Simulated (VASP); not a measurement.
Set up this calculation in VASP 6.6.1, as the native input.

```
Task                   : single point
Functional             : PBE
Potentials or basis    : VASP PAW PBE potentials, release 64 (Hg, Sc_sv)
Cutoff                 : 520 eV
k mesh                 : 3 × 3 × 2
Occupations            : gaussian, width 0.1 eV
Spin                   : no spin polarisation
Dipole correction      : no
Further INCAR settings : LREAL = Auto; ALGO = Fast; EDIFF = 1e-06; NBANDS = 101
```

The structure of Sc4Hg11 (a cell with a defect) lies in POSCAR:

```
Sc4Hg11
1.0
    6.3245860000      0.0000000000      0.0000000000
   -3.1622930000      5.4772560000      0.0000000000
    0.0000000000      0.0000000000      9.4575840000
Hg Sc
11 4
Direct
    0.9720196757      0.8354478958      0.1247591351
    0.1909141982      0.8264649306      0.3831774584
    0.1690347938      0.3174231769      0.3574380095
    0.7942282551      0.2026469093      0.1247598752
    0.6696104303      0.8320211799      0.3682676252
    0.8354243013      0.6631320501      0.6247574433
    0.1909017801      0.8264483165      0.8663434552
    0.3395856250      0.1718668983      0.6247623072
    0.1690467125      0.3174217163      0.8920879793
    0.8324761657      0.1746960522      0.6247601925
    0.6696150615      0.8320301260      0.8812508565
    0.3362740509      0.6695683021      0.1247605097
    0.6573544752      0.3505987305      0.3671485233
    0.3442316466      0.6480135309      0.6247607211
    0.6573588487      0.3506014691      0.8823704870
```

One way to write it, as run:

INCAR

```
SYSTEM = Sc4Hg11
ALGO = Fast ; EDIFF = 1E-6
ENCUT = 520 ; GGA = PE
ISIF = 2 ; ISMEAR = 0
LASPH = .True. ; LCHARG = .False.
LREAL = Auto ; LWAVE = .False.
NBANDS = 101 ; NELM = 100
PREC = Accurate ; SIGMA = 0.1
```

KPOINTS

```
k-points
0
Gamma
  3 3 2
  0 0 0
```

Potentials or basis: VASP PAW PBE potentials, release 64 (Hg, Sc_sv).

Command:

```console
$ cat potpaw_PBE.64/Hg/POTCAR potpaw_PBE.64/Sc_sv/POTCAR > POTCAR
$ mpirun -np 1 vasp_std > vasp.out
```

Results of the run:

```
Pressure               : 4.4 GPa
Largest force          : 0.522 eV/Å
Band gap on the k mesh : none (metal or under the smearing width)
```

Caveat: the k mesh is coarse (spacing up to 0.38 Å⁻¹), so the values aren't converged.

Run time: 5.1 min on 1 thread of Intel(R) Xeon(R) 6975P-C (Granite Rapids) (shared host), peak memory 0.51 GiB.
